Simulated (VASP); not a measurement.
# TaC: structure and properties in VASP, part 4 of 4

What structure does TaC take at this level, and what are its properties? The start is a cell from a database of measured crystal structures.

VASP 6.6.1; LDA; plane waves and PAW (Ta_pv, C).

Still holding for the runs below: This run has no spin polarisation. Its electron count is odd, so without a moment it is a metal by construction. The k-mesh is coarse for a metal.

So far. Step 7 (Zone-centre phonons (LDA)): The three acoustic modes come out at zero, and all others are real. By the characters of their eigenvectors the optical modes sort into (cm⁻¹) infrared active: T1u 570. Step 8 (Volume scan with LDA, volume scale 0.94): The pressure here is 25.27 GPa.

The database entry behind the starting cell differs from later determinations by our own check (0.1 to 0.3 % short, probably kX units), so it need not match the best structure at ambient conditions.

## 9. Volume scan with LDA, volume scale 0.96

INCAR

```
SYSTEM = TaC
PREC = Accurate
ENCUT = 520
EDIFF = 1E-06
NELM = 100
ISMEAR = 0
SIGMA = 0.05
LREAL = .FALSE.
ALGO = Normal
GGA = CA
NBANDS = 13
LASPH = .TRUE.
LORBIT = 11
LWAVE = .FALSE.
LCHARG = .FALSE.
KPAR = 2
ISIF = 2
```

POSCAR

```
TaC
1.0
    0.0000000000      2.1808857097      2.1808857097
    2.1808857097      0.0000000000      2.1808857097
    2.1808857097      2.1808857097      0.0000000000
Ta C
1 1
Direct
    0.0000000000      0.0000000000      0.0000000000
    0.5000000000      0.5000000000      0.5000000000
```

KPOINTS

```
Automatic mesh
0
Gamma
8 8 8
0 0 0
```

The projector-augmented-wave data sets are Ta_pv and C (LDA family, release 64).

The run is started by

```
mpirun -np 2 vasp_std
```

The program printed:

```text
[... set-up lines as in an earlier step ...]
 entering main loop
       N       E                     dE             d eps       ncg     rms          rms(c)
DAV:   1     0.818272486712E+02    0.81827E+02   -0.79089E+03   754   0.112E+03
DAV:   2    -0.249151299951E+02   -0.10674E+03   -0.10140E+03   919   0.308E+02
DAV:   3    -0.276981015376E+02   -0.27830E+01   -0.27553E+01   924   0.439E+01
DAV:   4    -0.277176509467E+02   -0.19549E-01   -0.19541E-01   829   0.401E+00
DAV:   5    -0.277177995842E+02   -0.14864E-03   -0.14863E-03   920   0.308E-01    0.275E+01
DAV:   6    -0.243222860448E+02    0.33955E+01   -0.92254E+00   854   0.273E+01    0.104E+01
DAV:   7    -0.242778945587E+02    0.44391E-01   -0.39829E-01   884   0.516E+00    0.659E+00
DAV:   8    -0.242449964176E+02    0.32898E-01   -0.84294E-02   869   0.211E+00    0.107E+00
DAV:   9    -0.242413454637E+02    0.36510E-02   -0.91054E-03   864   0.598E-01    0.111E-01
DAV:  10    -0.242412923442E+02    0.53120E-04   -0.47484E-04   924   0.266E-01    0.285E-02
DAV:  11    -0.242412731430E+02    0.19201E-04   -0.45486E-05   882   0.628E-02    0.684E-03
DAV:  12    -0.242412733997E+02   -0.25664E-06   -0.35968E-06   826   0.176E-02
   1 F= -.24241273E+02 E0= -.24240043E+02  d E =-.246013E-02
```

The job ended after 5.2 s (2 MPI ranks of AMD EPYC 7R43, shared host; peak memory 0.19 GiB).

OUTCAR, selected parts (step 9):

```text
   ENCUT  =  520.0 eV  38.22 Ry    6.18 a.u.   5.73  5.73  5.73*2*pi/ulx,y,z

   NELECT =      15.0000    total number of electrons

 E-fermi :   9.2462

 k-point     1 :       0.0000    0.0000    0.0000
  band No.  band energies     occupation
    ...
      6       7.4777      2.00000
      7       7.4777      2.00000
      8       8.5122      2.00000
      9       8.5122      2.00000
     10       8.5122      2.00000
     11       9.6659      0.00000
     12       9.6659      0.00000
     13      16.5089      0.00000

  Total        2.0662859      2.0662859      2.0662859      0.0000000      0.0000000      0.0000000
  in kB      159.5777296    159.5777296    159.5777296      0.0000000      0.0000000      0.0000000
  external PRESSURE =     159.5777296 kB  Pullay stress =       0.0000000 kB

 POSITION                                       TOTAL-FORCE (eV/Angst)
 -----------------------------------------------------------------------------------
      0.00000      0.00000      0.00000         0.000000      0.000000     -0.000000
      2.18089      2.18089      2.18089         0.000000      0.000000      0.000000
 -----------------------------------------------------------------------------------
    total drift:                                0.000000     -0.000000     -0.000000

  FREE ENERGIE OF THE ION-ELECTRON SYSTEM (eV)
  ---------------------------------------------------
  free  energy   TOTEN  =       -24.2412733997 eV

  energy  without entropy=      -24.2388132665  energy(sigma->0) =      -24.24004333

[... 4 parts as in an earlier step ...]

[... 12 further parts left out ...]
```

This step gave:

| Item | Value |
| --- | --- |
| free energy (TOTEN) | -24.24 eV |
| energy at zero smearing | -24.24 eV |
| Fermi energy | 9.246 eV |
| pressure | 15.96 GPa |

The pressure falls from 25.27 to 15.96 GPa.

The run ends at a pressure of 15.96 GPa.

## 10. Volume scan with LDA, volume scale 0.98

INCAR is that of step 9.

POSCAR

```
TaC
1.0
    0.0000000000      2.1959267761      2.1959267761
    2.1959267761      0.0000000000      2.1959267761
    2.1959267761      2.1959267761      0.0000000000
Ta C
1 1
Direct
    0.0000000000      0.0000000000      0.0000000000
    0.5000000000      0.5000000000      0.5000000000
```

KPOINTS is that of step 9.

The run is started by

```
mpirun -np 2 vasp_std
```

The program printed:

```text
[... set-up lines as in an earlier step ...]
 entering main loop
       N       E                     dE             d eps       ncg     rms          rms(c)
DAV:   1     0.816348586267E+02    0.81635E+02   -0.81342E+03   754   0.114E+03
DAV:   2    -0.249942480249E+02   -0.10663E+03   -0.10214E+03   884   0.305E+02
DAV:   3    -0.277300096253E+02   -0.27358E+01   -0.27169E+01   914   0.445E+01
DAV:   4    -0.277486393670E+02   -0.18630E-01   -0.18624E-01   829   0.400E+00
[...]
DAV:  10    -0.242730900866E+02    0.68689E-04   -0.47574E-04   934   0.265E-01    0.285E-02
DAV:  11    -0.242730720274E+02    0.18059E-04   -0.46471E-05   882   0.619E-02    0.665E-03
DAV:  12    -0.242730722110E+02   -0.18358E-06   -0.33473E-06   806   0.166E-02
   1 F= -.24273072E+02 E0= -.24271870E+02  d E =-.240485E-02
```

Elapsed: 5.2 s, on 2 MPI ranks; peak memory 0.19 GiB.

From OUTCAR (step 10):

```text
  Total        1.0015317      1.0015317      1.0015317      0.0000000      0.0000000      0.0000000
  in kB       75.7690329     75.7690329     75.7690329      0.0000000      0.0000000      0.0000000
  external PRESSURE =      75.7690329 kB  Pullay stress =       0.0000000 kB

 POSITION                                       TOTAL-FORCE (eV/Angst)
 -----------------------------------------------------------------------------------
      0.00000      0.00000      0.00000        -0.000000     -0.000000      0.000000
      2.19593      2.19593      2.19593         0.000000      0.000000     -0.000000
 -----------------------------------------------------------------------------------
    total drift:                                0.000000     -0.000000     -0.000000

  FREE ENERGIE OF THE ION-ELECTRON SYSTEM (eV)
  ---------------------------------------------------
  free  energy   TOTEN  =       -24.2730722110 eV

  energy  without entropy=      -24.2706673616  energy(sigma->0) =      -24.27186979

[... 1 part as in an earlier step ...]

[... 2 further parts left out ...]
[key lines of the parts left out:]
E-fermi :   9.0157
```

The pressure falls from 15.96 to 7.58 GPa.

The run ends at a pressure of 7.58 GPa.

## 11. Volume scan with LDA, volume scale 1

INCAR is that of step 10.

POSCAR

```
TaC
1.0
    0.0000000000      2.2107645693      2.2107645693
    2.2107645693      0.0000000000      2.2107645693
    2.2107645693      2.2107645693      0.0000000000
Ta C
1 1
Direct
    0.0000000000      0.0000000000      0.0000000000
    0.5000000000      0.5000000000      0.5000000000
```

KPOINTS is that of step 10.

The run is started by

```
mpirun -np 2 vasp_std
```

The program printed:

```text
[... set-up lines as in an earlier step ...]
 entering main loop
       N       E                     dE             d eps       ncg     rms          rms(c)
[... 12 cycles as in an earlier step ...]
   1 F= -.24283391E+02 E0= -.24282210E+02  d E =-.236308E-02
```

It took 5.4 s on 2 MPI ranks; peak memory 0.19 GiB; 9.6 s of CPU time.

From OUTCAR (step 11):

```text
[... 6 parts as in an earlier step ...]

[... 1 further part left out ...]
[key lines of the parts left out:]
E-fermi :   8.7924
```

The pressure falls from 7.58 to 0.02 GPa.

The run ends at a pressure of 0.02 GPa.

## 12. Volume scan with LDA, volume scale 1.02

INCAR is that of step 11.

POSCAR

```
TaC
1.0
    0.0000000000      2.2254058209      2.2254058209
    2.2254058209      0.0000000000      2.2254058209
    2.2254058209      2.2254058209      0.0000000000
Ta C
1 1
Direct
    0.0000000000      0.0000000000      0.0000000000
    0.5000000000      0.5000000000      0.5000000000
```

KPOINTS is that of step 11.

The run is started by

```
mpirun -np 2 vasp_std
```

The program printed:

```text
[... set-up lines as in an earlier step ...]
 entering main loop
       N       E                     dE             d eps       ncg     rms          rms(c)
DAV:   1     0.789589462900E+02    0.78959E+02   -0.79701E+03   754   0.113E+03
DAV:   2    -0.248972148670E+02   -0.10386E+03   -0.99821E+02   939   0.300E+02
DAV:   3    -0.277338719797E+02   -0.28367E+01   -0.28133E+01   899   0.447E+01
DAV:   4    -0.277537342827E+02   -0.19862E-01   -0.19856E-01   834   0.415E+00
[...]
DAV:  10    -0.242743783787E+02    0.88902E-04   -0.51804E-04   939   0.275E-01    0.324E-02
DAV:  11    -0.242743580344E+02    0.20344E-04   -0.63988E-05   864   0.681E-02    0.706E-03
DAV:  12    -0.242743578142E+02    0.22022E-06   -0.47577E-06   839   0.186E-02
   1 F= -.24274358E+02 E0= -.24273192E+02  d E =-.233236E-02
```

The job ended after 5.6 s (2 MPI ranks; peak memory 0.19 GiB; 10 s of CPU time).

Parts of OUTCAR (step 12):

```text
  Total       -0.9338556     -0.9338556     -0.9338556     -0.0000000     -0.0000000      0.0000000
  in kB      -67.8785669    -67.8785669    -67.8785669     -0.0000000     -0.0000000      0.0000000
  external PRESSURE =     -67.8785669 kB  Pullay stress =       0.0000000 kB

 POSITION                                       TOTAL-FORCE (eV/Angst)
 -----------------------------------------------------------------------------------
      0.00000      0.00000      0.00000        -0.000000      0.000000     -0.000000
      2.22541      2.22541      2.22541         0.000000     -0.000000      0.000000
 -----------------------------------------------------------------------------------
    total drift:                                0.000000     -0.000000     -0.000000

  FREE ENERGIE OF THE ION-ELECTRON SYSTEM (eV)
  ---------------------------------------------------
  free  energy   TOTEN  =       -24.2743578142 eV

  energy  without entropy=      -24.2720254532  energy(sigma->0) =      -24.27319163

[... 1 part as in an earlier step ...]

[... 2 further parts left out ...]
[key lines of the parts left out:]
E-fermi :   8.5761
```

The pressure falls from 0.02 to -6.79 GPa.

The run ends at a pressure of -6.79 GPa.

## 13. Volume scan with LDA, volume scale 1.04

INCAR is that of step 12.

POSCAR

```
TaC
1.0
    0.0000000000      2.2398569130      2.2398569130
    2.2398569130      0.0000000000      2.2398569130
    2.2398569130      2.2398569130      0.0000000000
Ta C
1 1
Direct
    0.0000000000      0.0000000000      0.0000000000
    0.5000000000      0.5000000000      0.5000000000
```

KPOINTS is that of step 12.

The run is started by

```
mpirun -np 2 vasp_std
```

The program printed:

```text
[... set-up lines as in an earlier step ...]
 entering main loop
       N       E                     dE             d eps       ncg     rms          rms(c)
DAV:   1     0.791269429772E+02    0.79127E+02   -0.81836E+03   754   0.113E+03
DAV:   2    -0.249475313720E+02   -0.10407E+03   -0.99170E+02   909   0.295E+02
DAV:   3    -0.277070345622E+02   -0.27595E+01   -0.27136E+01   912   0.431E+01
DAV:   4    -0.277316258423E+02   -0.24591E-01   -0.24583E-01   839   0.411E+00
[...]
DAV:  10    -0.242479246416E+02    0.10022E-03   -0.51285E-04   939   0.274E-01    0.351E-02
DAV:  11    -0.242479050436E+02    0.19598E-04   -0.71997E-05   864   0.698E-02    0.804E-03
DAV:  12    -0.242479043129E+02    0.73071E-06   -0.61584E-06   839   0.201E-02
   1 F= -.24247904E+02 E0= -.24246749E+02  d E =-.231064E-02
```

The job ended after 5.4 s (2 MPI ranks; peak memory 0.19 GiB).

Parts of OUTCAR (step 13):

```text
  Total       -1.8119166     -1.8119166     -1.8119166     -0.0000000     -0.0000000     -0.0000000
  in kB     -129.1688981   -129.1688981   -129.1688981     -0.0000000     -0.0000000     -0.0000000
  external PRESSURE =    -129.1688981 kB  Pullay stress =       0.0000000 kB

 POSITION                                       TOTAL-FORCE (eV/Angst)
 -----------------------------------------------------------------------------------
      0.00000      0.00000      0.00000         0.000000     -0.000000      0.000000
      2.23986      2.23986      2.23986        -0.000000      0.000000     -0.000000
 -----------------------------------------------------------------------------------
    total drift:                                0.000000     -0.000000     -0.000000

  FREE ENERGIE OF THE ION-ELECTRON SYSTEM (eV)
  ---------------------------------------------------
  free  energy   TOTEN  =       -24.2479043129 eV

  energy  without entropy=      -24.2455936717  energy(sigma->0) =      -24.24674899

[... 1 part as in an earlier step ...]

[... 2 further parts left out ...]
[key lines of the parts left out:]
E-fermi :   8.3664
```

The pressure falls from -6.79 to -12.92 GPa.

The run ends at a pressure of -12.92 GPa.

## 14. Volume scan with LDA, volume scale 1.06

A prediction first. A parabola through the 6 pressures of evenly scaled cells so far, P = 0.00 -359.6 t +783 t² GPa with t = ln(V/V₁) and V₁ the volume at scale 1, gives -18.30 GPa at t = +0.0583.

INCAR is that of step 13.

POSCAR

```
TaC
1.0
    0.0000000000      2.2541239022      2.2541239022
    2.2541239022      0.0000000000      2.2541239022
    2.2541239022      2.2541239022      0.0000000000
Ta C
1 1
Direct
    0.0000000000      0.0000000000      0.0000000000
    0.5000000000      0.5000000000      0.5000000000
```

KPOINTS is that of step 13.

The run is started by

```
mpirun -np 2 vasp_std
```

The program printed:

```text
[... set-up lines as in an earlier step ...]
 entering main loop
       N       E                     dE             d eps       ncg     rms          rms(c)
DAV:   1     0.820824566645E+02    0.82082E+02   -0.78918E+03   754   0.112E+03
DAV:   2    -0.248242674107E+02   -0.10691E+03   -0.10229E+03   914   0.298E+02
DAV:   3    -0.276696606050E+02   -0.28454E+01   -0.27724E+01   919   0.447E+01
DAV:   4    -0.276952551138E+02   -0.25595E-01   -0.25586E-01   814   0.428E+00
[...]
DAV:  10    -0.242057331338E+02    0.10054E-03   -0.56531E-04   949   0.286E-01    0.386E-02
DAV:  11    -0.242057073338E+02    0.25800E-04   -0.89248E-05   854   0.755E-02    0.808E-03
DAV:  12    -0.242057067119E+02    0.62188E-06   -0.81847E-06   839   0.227E-02
   1 F= -.24205707E+02 E0= -.24204559E+02  d E =-.229497E-02
```

It took 5.6 s on 2 MPI ranks; peak memory 0.2 GiB.

Parts of OUTCAR (step 14):

```text
  Total       -2.6367692     -2.6367692     -2.6367692     -0.0000000     -0.0000000      0.0000000
  in kB     -184.4248134   -184.4248134   -184.4248134     -0.0000000     -0.0000000      0.0000000
  external PRESSURE =    -184.4248134 kB  Pullay stress =       0.0000000 kB

 POSITION                                       TOTAL-FORCE (eV/Angst)
 -----------------------------------------------------------------------------------
      0.00000      0.00000      0.00000         0.000000     -0.000000     -0.000000
      2.25412      2.25412      2.25412         0.000000      0.000000      0.000000
 -----------------------------------------------------------------------------------
    total drift:                                0.000000     -0.000000     -0.000000

  FREE ENERGIE OF THE ION-ELECTRON SYSTEM (eV)
  ---------------------------------------------------
  free  energy   TOTEN  =       -24.2057067119 eV

  energy  without entropy=      -24.2034117443  energy(sigma->0) =      -24.20455923

[... 1 part as in an earlier step ...]

[... 2 further parts left out ...]
[key lines of the parts left out:]
E-fermi :   8.1629
```

The pressure falls from -12.92 to -18.44 GPa. The parabola predicted -18.30 GPa, +0.15 GPa off.

## 15. Comparing the runs

Times are for 2 MPI ranks of AMD EPYC 7R43, shared host. Results by setting:

| no. | volume scale | energy above the lowest point (meV/atom) | pressure (GPa) | time | memory (GiB) |
| --- | --- | --- | --- | --- | --- |
| 1 | 0.94 | 48.91 | 25.27 | 5.2 s | 0.19 |
| 2 | 0.96 | 21.08 | 15.96 | 5.2 s | 0.19 |
| 3 | 0.98 | 5.17 | 7.577 | 5.2 s | 0.19 |
| 4 | 1 | 0 | 0.02171 | 5.4 s | 0.19 |
| 5 | 1.02 | 4.51 | -6.788 | 5.6 s | 0.19 |
| 6 | 1.04 | 17.73 | -12.92 | 5.4 s | 0.19 |
| 7 | 1.06 | 38.83 | -18.44 | 5.6 s | 0.2 |

## 16. Fit for LDA

This step: Birch-Murnaghan fit, LDA; plane waves and PAW (VASP 6.6.1).

Derived from the runs above.

This step gave:

- pressure derivative of the bulk modulus: 4.197
- r.m.s. error of the fit: 1.98e-6 eV/atom
- minimum inside the sampled range: yes
- bulk modulus: 357.8 GPa
- equilibrium volume of the fit: 10.81 Å³/atom

Table of energy above the fitted minimum by volume:

| volume (Å³/atom) | energy above the fitted minimum (eV/atom) |
| --- | --- |
| 10.157 | 0.0489 |
| 10.373 | 0.0211 |
| 10.589 | 0.00517 |
| 10.805 | 3.6e-7 |
| 11.021 | 0.00451 |
| 11.237 | 0.0177 |
| 11.453 | 0.0388 |

The fitted volume lies +0.03 % from the relaxed one.

## 17. Outcome

```
relaxed volume                            : 10.81 Å³/atom
relaxed conventional cell a, b, c         : 4.422, 4.422, 4.422 Å
space group after relaxing, within 0.02 Å : Fm-3m (No. 225)
band gap                                  : none, a metal
DOS at the Fermi level                    : 0.615 states/eV/cell
highest zone-centre mode                  : 570 cm⁻¹
bulk modulus from the fit                 : 358 GPa
volume from the fit                       : 10.8 Å³/atom
```

With LDA, TaC relaxes to 10.81 Å³/atom in space group Fm-3m (held by the symmetry of the run), comes out as a metal and has a bulk modulus of 358 GPa. Against the listed cell the volume lies -1.6 %. Band structure (LDA): Of the bands kept, 3 cross the Fermi level on this path. Zone-centre phonons (LDA): The highest mode in this list at Γ, 570.0 cm⁻¹, is mostly motion of C (94 % of the kinetic energy). Spin-orbit coupling is left out, and with elements this heavy it would split and shift bands near the Fermi level. The k-sampling is coarse for a metal, so the Fermi level, pressures and the shape of the cell carry errors. With an odd electron count and no spin the cell is a metal by construction. Modes at Γ alone can't show that the crystal is stable at other wave vectors. No search among competing phases was made, and a listed structure need not be the one stable at ambient conditions. All values are for a static lattice at zero temperature.

[Lines on the potential files, build, host, timing and source positions are cut from VASP's logs without a mark.]

[Logs are printed without paths, hosts, clocks, repeated set-up lines and the standing remarks that a program may print on its own settings, such as how far it seeks lower states.]

[Hosts, paths, dates, database ids (printed as entryN), source tags and the programs' standing remarks are cut or masked in the printed files.]

[A measured line is paired with the nearest computed mode of its activity, which favours agreement.]

[In band tables of VASP the shares of atoms and orbitals are scaled to a sum of 1 inside the atoms' spheres.]
